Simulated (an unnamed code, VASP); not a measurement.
# Cross-check of GaP between VASP and the unnamed code, part 2 of 2

Aim: how closely do two programs agree when they are given the same cell, functional and k mesh?  The structure shown is the end of the VASP relaxation below.

VASP 6.6.1 and the unnamed code.

So far: Set-up; VASP: relaxation, RPBE.

## Step 3: unnamed code: single point, RPBE

Level of this step: the unnamed code beside VASP: Kohn-Sham DFT, plane waves, RPBE (unnamed code).

The unnamed code runs on its default PAW (the set named soft_2) files.

The same cell, functional, mesh and smearing now go to the unnamed code, which takes its cutoff from its data sets.

Input file input.yaml:

```yaml
crystal:
  lattice:
    - [7.70817102, 0.0, 0.0]
    - [0.0, 5.4505, 0.0]
    - [0.0, 0.0, 24.14382827]
  atoms:
    - { symbol: Ga, position: [0.25, 0.5, 0.34460152] }
    - { symbol: Ga, position: [0.75, 0.5, 0.34460152] }
    - { symbol: Ga, position: [0.5, 0.0, 0.42441665] }
    - { symbol: Ga, position: [0.0, 0.0, 0.42441665] }
    - { symbol: Ga, position: [0.75, 0.50560816, 0.512459] }
    - { symbol: Ga, position: [0.25, 0.50560816, 0.512459] }
    - { symbol: Ga, position: [0.0, 0.93862884, 0.57530497] }
    - { symbol: Ga, position: [0.5, 0.93862884, 0.57530497] }
    - { symbol: P, position: [0.5, 0.25, 0.34460152] }
    - { symbol: P, position: [0.0, 0.25, 0.34460152] }
    - { symbol: P, position: [0.75, 0.75, 0.42441665] }
    - { symbol: P, position: [0.25, 0.75, 0.42441665] }
    - { symbol: P, position: [0.0, 0.25047215, 0.50790845] }
    - { symbol: P, position: [0.5, 0.25047215, 0.50790845] }
    - { symbol: P, position: [0.25, 0.72021485, 0.60049618] }
    - { symbol: P, position: [0.75, 0.72021485, 0.60049618] }
hamiltonian:
  xc: rpbe
  pseudopotentials: { kind: paw }
kpoints:
  mp_grid: { grid: [2, 3, 1] }
scf:
  occupations: { method: gaussian, width: 0.05 }
  n_extra_bands: 8
efield:
  axis: 3
  dipole_correction: true
  ramp_width: 0.04
output:
  forces: true
  eigenvalues: true
```

Command:

```console
> dft run input.yaml --threads 4 --pin off --max-ram 9216MiB --backend cpu --events-out ev --progress --plain --runs-dir out
```

Numbers of over 12 decimals in the logs are rounded to 6 here.

The program printed:

```text
scf.n_extra_bands = 8 over 72 filled bands (N_el = 144.0): the run solves 80 bands
Engine: dft, x86_64-unknown-linux-gnu
Pseudopotentials: kind: paw
Pseudopotential: Ga, paw, valence charge 13, recommended cutoff 420 eV (normal), Ga.paw
Pseudopotential: P, paw, valence charge 5, recommended cutoff 420 eV (normal), P.paw
Functional definition: RPBE
  parameter kappa = 0.804
  parameter beta = 0.066725
  exchange = rpbe_x(kappa = kappa, mu = beta*pi^2/3)
  correlation = pbe_c(beta = beta)
Crystal: 16 atoms, lattice volume = 1014.364 Å³
Basis set: ecut = 420 eV, 19803 PW (Γ), exchange–correlation on 108×80×324 points (8 copies of the dense FFT grid, shifted against one another)
Bands: 80, of which v1, the nominal top of the filled ones, is band 72 counted from 1 (71 counted from 0)
Symmetry: 4 space group operations
Space group: Pm (ITA 6), of the structure as read, at distance tolerance 1.0e-4 Å
k-points: 4 of 6 (time reversal used)
Non-local potential: Ga, projectors of the file, l = 0: 2, l = 1: 2, l = 2: 3, l = 3: 1
Non-local potential: P, projectors of the file, l = 0: 2, l = 1: 2, l = 2: 2
PAW form: soft (Blöchl's): semilocal exchange-correlation on the pseudo side does not see the compensation charge
PAW frozen core: Ga, regenerated for the run's functional, and the local potential with it (the file was generated under x = pbe(κ = 0.804, μ = 0.219515), c = pbe(β = 0.066725))
PAW frozen core: P, regenerated for the run's functional, and the local potential with it (the file was generated under x = pbe(κ = 0.804, μ = 0.219515), c = pbe(β = 0.066725))
PAW one-centre angular grid: Ga, 590 points (default); XC on 64 Gauss nodes
PAW one-centre angular grid: P, 110 points (default); XC on 64 Gauss nodes
Initial density: superposition of atomic densities (neutral atoms: chi_scale 0, normalization atom), corrected by the library's trained network
Initial wavefunctions: pseudopotential atomic-orbital guess
Functional: x = rpbe, c = pbe(β = 0.066725)
SCF iter   1: F=—  HF=-36382.330740 eV  |F-HF|=—  |Δ(HF+E_count)|=         —  Δρ=3.02e-3  dr2=2.27e-1  ethr=1.77e-3  p=-0.006 e·Å  D=-1.14e-3 V/Å  ΔV_dip=0.03 eV  dr2_dipole=3.14e-2  V_vac-E_F(+/−)=4.51/4.48 eV  ⟨swp⟩=8.8  Hψ=1478  notcnv=0
efield: sawtooth ramp at fractional position 0.9525 (placed from the atoms, in the widest stretch of the axis that holds none; the zero of the levels goes with the place), width 0.0400; the density the first Hamiltonian is built on has a dipole p = -0.006 e·Å; the dipole correction subtracts the counter field D = -1.14e-3 V/Å, which shifts the + side's vacuum level by +0.03 eV against the − side's; the planar-averaged density in the ramp window peaks in size at 6.6e-6 e/Å³
preconditioner: auto → Resta (q_TF=auto, 1.971 Å⁻¹)  ε∞=2.3  [insulator: Δε(μ)=0.974 eV  Ē_g=12.357 eV  σ=0.050 eV  W_gap=1.00  n_scr=128 (ndim 8)  ℏωp=14.0 eV  f_vac=0.613  D(μ)=0.00/eV (n_scr^D=0)  ε∞_Penn≈2.3  vacuum switching on, ρ_ref=1.1e-2 e/Å³]
SCF iter   2: F=—  HF=-36382.308777 eV  |F-HF|=—  |Δ(HF+E_count)|=   2.20e-2  Δρ=1.58e-3  dr2=2.30e-1  ethr=1.58e-4  p=-0.140 e·Å  D=-2.50e-2 V/Å  ΔV_dip=0.60 eV  dr2_dipole=9.21e-2  V_vac-E_F(+/−)=4.95/4.35 eV  ⟨swp⟩=4.0  Hψ=678  notcnv=0  defer=12
SCF iter   3: F=—  HF=-36382.288401 eV  |F-HF|=—  |Δ(HF+E_count)|=   2.04e-2  Δρ=9.01e-4  dr2=6.80e-2  ethr=1.58e-4  p=-0.005 e·Å  D=-9.04e-4 V/Å  ΔV_dip=0.02 eV  dr2_dipole=2.52e-2  V_vac-E_F(+/−)=4.52/4.50 eV  ⟨swp⟩=3.5  Hψ=416  notcnv=0  defer=12
SCF iter   4: F=—  HF=-36382.282226 eV  |F-HF|=—  |Δ(HF+E_count)|=   6.18e-3  Δρ=4.94e-4  dr2=5.94e-3  ethr=4.72e-5  p=-0.041 e·Å  D=-7.27e-3 V/Å  ΔV_dip=0.18 eV  dr2_dipole=6.64e-4  V_vac-E_F(+/−)=4.61/4.43 eV  ⟨swp⟩=1.5  Hψ=388  notcnv=0  defer=12
SCF iter   5: F=—  HF=-36382.282439 eV  |F-HF|=—  |Δ(HF+E_count)|=   2.14e-4  Δρ=1.99e-4  dr2=5.22e-4  ethr=4.13e-6  p=-0.045 e·Å  D=-8.00e-3 V/Å  ΔV_dip=0.19 eV  dr2_dipole=1.12e-5  V_vac-E_F(+/−)=4.63/4.43 eV  ⟨swp⟩=2.2  Hψ=378  notcnv=0  defer=12
SCF iter   6: F=—  HF=-36382.282668 eV  |F-HF|=—  |Δ(HF+E_count)|=   2.29e-4  Δρ=6.10e-5  dr2=7.74e-5  ethr=3.62e-7  p=-0.045 e·Å  D=-7.99e-3 V/Å  ΔV_dip=0.19 eV  dr2_dipole=1.20e-7  V_vac-E_F(+/−)=4.62/4.43 eV  ⟨swp⟩=2.0  Hψ=574  notcnv=0  defer=12
SCF iter   7: F=—  HF=-36382.282838 eV  |F-HF|=—  |Δ(HF+E_count)|=   1.70e-4  Δρ=2.54e-5  dr2=7.03e-6  ethr=5.38e-8  p=-0.045 e·Å  D=-7.96e-3 V/Å  ΔV_dip=0.19 eV  dr2_dipole=8.25e-8  V_vac-E_F(+/−)=4.62/4.43 eV  ⟨swp⟩=3.0  Hψ=686  notcnv=0  defer=12
SCF iter   8: F=—  HF=-36382.282848 eV  |F-HF|=—  |Δ(HF+E_count)|=   1.01e-5  Δρ=8.46e-6  dr2=6.52e-7  ethr=4.88e-9  p=-0.045 e·Å  D=-7.97e-3 V/Å  ΔV_dip=0.19 eV  dr2_dipole=5.14e-9  V_vac-E_F(+/−)=4.62/4.43 eV  ⟨swp⟩=2.0  Hψ=560  notcnv=0  defer=12
SCF iter   9: F=-36382.282850 eV  HF=-36382.282850 eV  |F-HF|=1.06e-7  |Δ(HF+E_count)|=   1.46e-6  Δρ=2.30e-6  dr2=7.58e-8  ethr=6.94e-11  p=-0.045 e·Å  D=-7.98e-3 V/Å  ΔV_dip=0.19 eV  dr2_dipole=1.79e-9  V_vac-E_F(+/−)=4.62/4.43 eV  ⟨swp⟩=12.5  Hψ=1848  notcnv=0
SCF 1 converged in 9 iterations: F = -36382.282850 eV  dr2 = 7.58e-8
  greatest PAW one-centre occupation: 0.995 electrons in one spin orbital (limit 2), on the Ga atom at site 7 (counted from 0), in its partial waves of l = 2
SCF converged after 9 iterations
Free energy (F): -36382.282850 eV
Harris-Foulkes:  -36382.282850 eV  (|F-HF|=1.06e-7)
Internal energy: -36382.282850 eV  (E = F + TS)
E sigma→0 (E₀):  -36382.282850 eV
Fermi energy:    -0.658830 eV
Dipole field:    D = -0.007953 V/Å  (p = -0.044583 e·Å, saw-weighted, corrected)
Work function:   Φ+ = 4.6180 eV   Φ− = 4.4260 eV
Levels:          The Fermi level and band energies are counted from a zero that moves with the ramp; work functions are not
--- Per-component energies (eV) ---
  E_band       = -1616.673744
  E_kinetic    = 1470.352073
  E_local      = -102191.299875  (includes V_loc(G=0)·N_el)
  E_nonlocal   = 3661.377885
  E_hartree    = 49857.139878
  E_xc         = -1037.401033
  E_vxc        = -935.700147  (∫ρ·V_xc dr)
  E_paw        = -20532.875604  (= ΣΔE_a)
  E_vpaw       = -3335.519194  (= ΣTr[D̂ρ^β])
  E_aug_tail   = -0.000854  (compensation charges beyond the density's cutoff)
  E_efield     = 0.000177  (sawtooth field / dipole correction)
  E_vefield    = -0.190987  (∫n·V_field dr)
  E_ewald      = 32391.661461
  E_core_change = -1.236959  (= ΣΔE_core)
  E_smearing   = -0.000000  (= −TS)
  E_closure    = -0.000000  (closes the sum)
  Σ components = -36382.282850   (vs F -36382.282850, Δ=0.00e0)
--- Forces (eV/Å), atoms counted from 1 ---
  atom   1  Ga     0.00000000    -1.15334525     1.24333178
  atom   2  Ga     0.00000000    -1.15334525     1.24333178
  atom   3  Ga     0.00000000     0.47163234     0.34413660
  atom   4  Ga     0.00000000     0.47163234     0.34413660
  atom   5  Ga    -0.00000000    -0.03286784    -0.00733594
  atom   6  Ga    -0.00000000    -0.03286784    -0.00733594
  atom   7  Ga    -0.00000000    -0.00968714    -0.02689759
  atom   8  Ga    -0.00000000    -0.00968714    -0.02689759
  atom   9  P     -0.00000000     0.32458523    -1.57907422
  atom  10  P     -0.00000000     0.32458523    -1.57907422
  atom  11  P      0.00000000     0.36277150     0.16087703
  atom  12  P      0.00000000     0.36277150     0.16087703
  atom  13  P     -0.00000000    -0.01419173    -0.00526558
  atom  14  P     -0.00000000    -0.01419173    -0.00526558
  atom  15  P     -0.00000000     0.05112716    -0.12979023
  atom  16  P     -0.00000000     0.05112716    -0.12979023
  max |Σ_I F_I| component: 4.85e-5 eV/Å
--- Band table (eV) ---
  k-point 0: bands = [... 68 lower, -1.5431, -1.3617, -1.3478, -1.1063, -0.1748, -0.0620, 0.2227, 1.0511, ... 4 higher]
  k-point 1: bands = [... 68 lower, -1.8538, -1.6854, -1.3982, -1.2245, -0.2095, -0.0064, 0.6859, 0.8453, ... 4 higher]
  k-point 2: bands = [... 68 lower, -2.0247, -2.0247, -1.3890, -1.3890, 0.0458, 0.0458, 1.0323, 1.0323, ... 4 higher]
  k-point 3: bands = [... 68 lower, -1.9153, -1.9153, -1.2382, -1.2382, -0.0349, -0.0349, 1.0745, 1.0745, ... 4 higher]
```

Run time: 11 s. Hardware: 4 threads of Intel Xeon Platinum 8259CL at 2.50GHz (Skylake/Cascade Lake), shared host; peak memory 1.7 GiB.

## Step 4: Differences

Known differences besides the PAW data sets themselves: the data sets hold 144 valence electrons in the unnamed code (default PAW (the set named soft_2) files) and 64 in VASP; the cutoff is 420 eV in the unnamed code and 400 eV in VASP (PREC = Normal, projectors in real space); the unnamed code makes its cores anew for this functional, VASP keeps those of its PBE data sets; VASP leaves aspherical gradient terms in its spheres out (LASPH is not set), the unnamed code keeps them. Total energies have different zeros and are not compared.

The two programs side by side:

```csv
quantity,unnamed code,VASP,difference
gap on the k mesh (eV),0.897,0.894,+0.003
```

Forces on 10 of the 16 atoms, picked by the larger force of the two programs (eV/Å; atoms numbered as in POSCAR):

```csv
atom,"unnamed code x, y, z","VASP x, y, z"
Ga1,"0.000, -1.153, 1.243","0.000, -1.111, 1.150"
Ga2,"0.000, -1.153, 1.243","0.000, -1.111, 1.150"
Ga3,"0.000, 0.472, 0.344","0.000, 0.520, 0.366"
Ga4,"0.000, 0.472, 0.344","0.000, 0.520, 0.366"
P9,"0.000, 0.325, -1.579","0.000, 0.296, -1.673"
P10,"0.000, 0.325, -1.579","0.000, 0.296, -1.673"
P11,"0.000, 0.363, 0.161","0.000, 0.310, 0.207"
P12,"0.000, 0.363, 0.161","0.000, 0.310, 0.207"
P15,"0.000, 0.051, -0.130","0.000, -0.023, -0.016"
P16,"0.000, 0.051, -0.130","0.000, -0.023, -0.016"
```

The forces differ by 46 meV/Å r.m.s., which is 9.1 % of the r.m.s. force of 0.50 eV/Å (both taken over all components, held atoms included).

## Step 5: Looking for the cause

The difference is large enough to ask for its cause, so further runs change the set-up of one program at a time, as the table lists.

```csv
run,r.m.s. force difference (% of the r.m.s. force)
as above,9.1
"cores kept as stored, as VASP does",9.3
norm-conserving potentials (cutoff 1088 eV),8.7
```

## Step 6: Summary of results

```json
{
 "r.m.s. force difference (single point, RPBE)": "9.1 % of the r.m.s. force"
}
```

In words: The r.m.s. force difference is 9.1 % of the r.m.s. force (single point, RPBE), beyond the 3 % picked in this series as the mark of a large difference. For single point, RPBE: no further run halves the r.m.s. force difference; only the unnamed code's side was varied. 1 further run on this material is not shown. How closely two codes agree says nothing of how well the functional describes the real material.

[Lines on the potential files, build, host, timing and source positions are cut from VASP's logs without a mark.]

[Logs are printed without paths, hosts, clocks, repeated set-up lines and the standing remarks that a program may print on its own settings, such as how far it seeks lower states.]

[Hosts, paths, dates, database ids (printed as entryN), source tags and the programs' standing remarks are cut or masked in the printed files.]
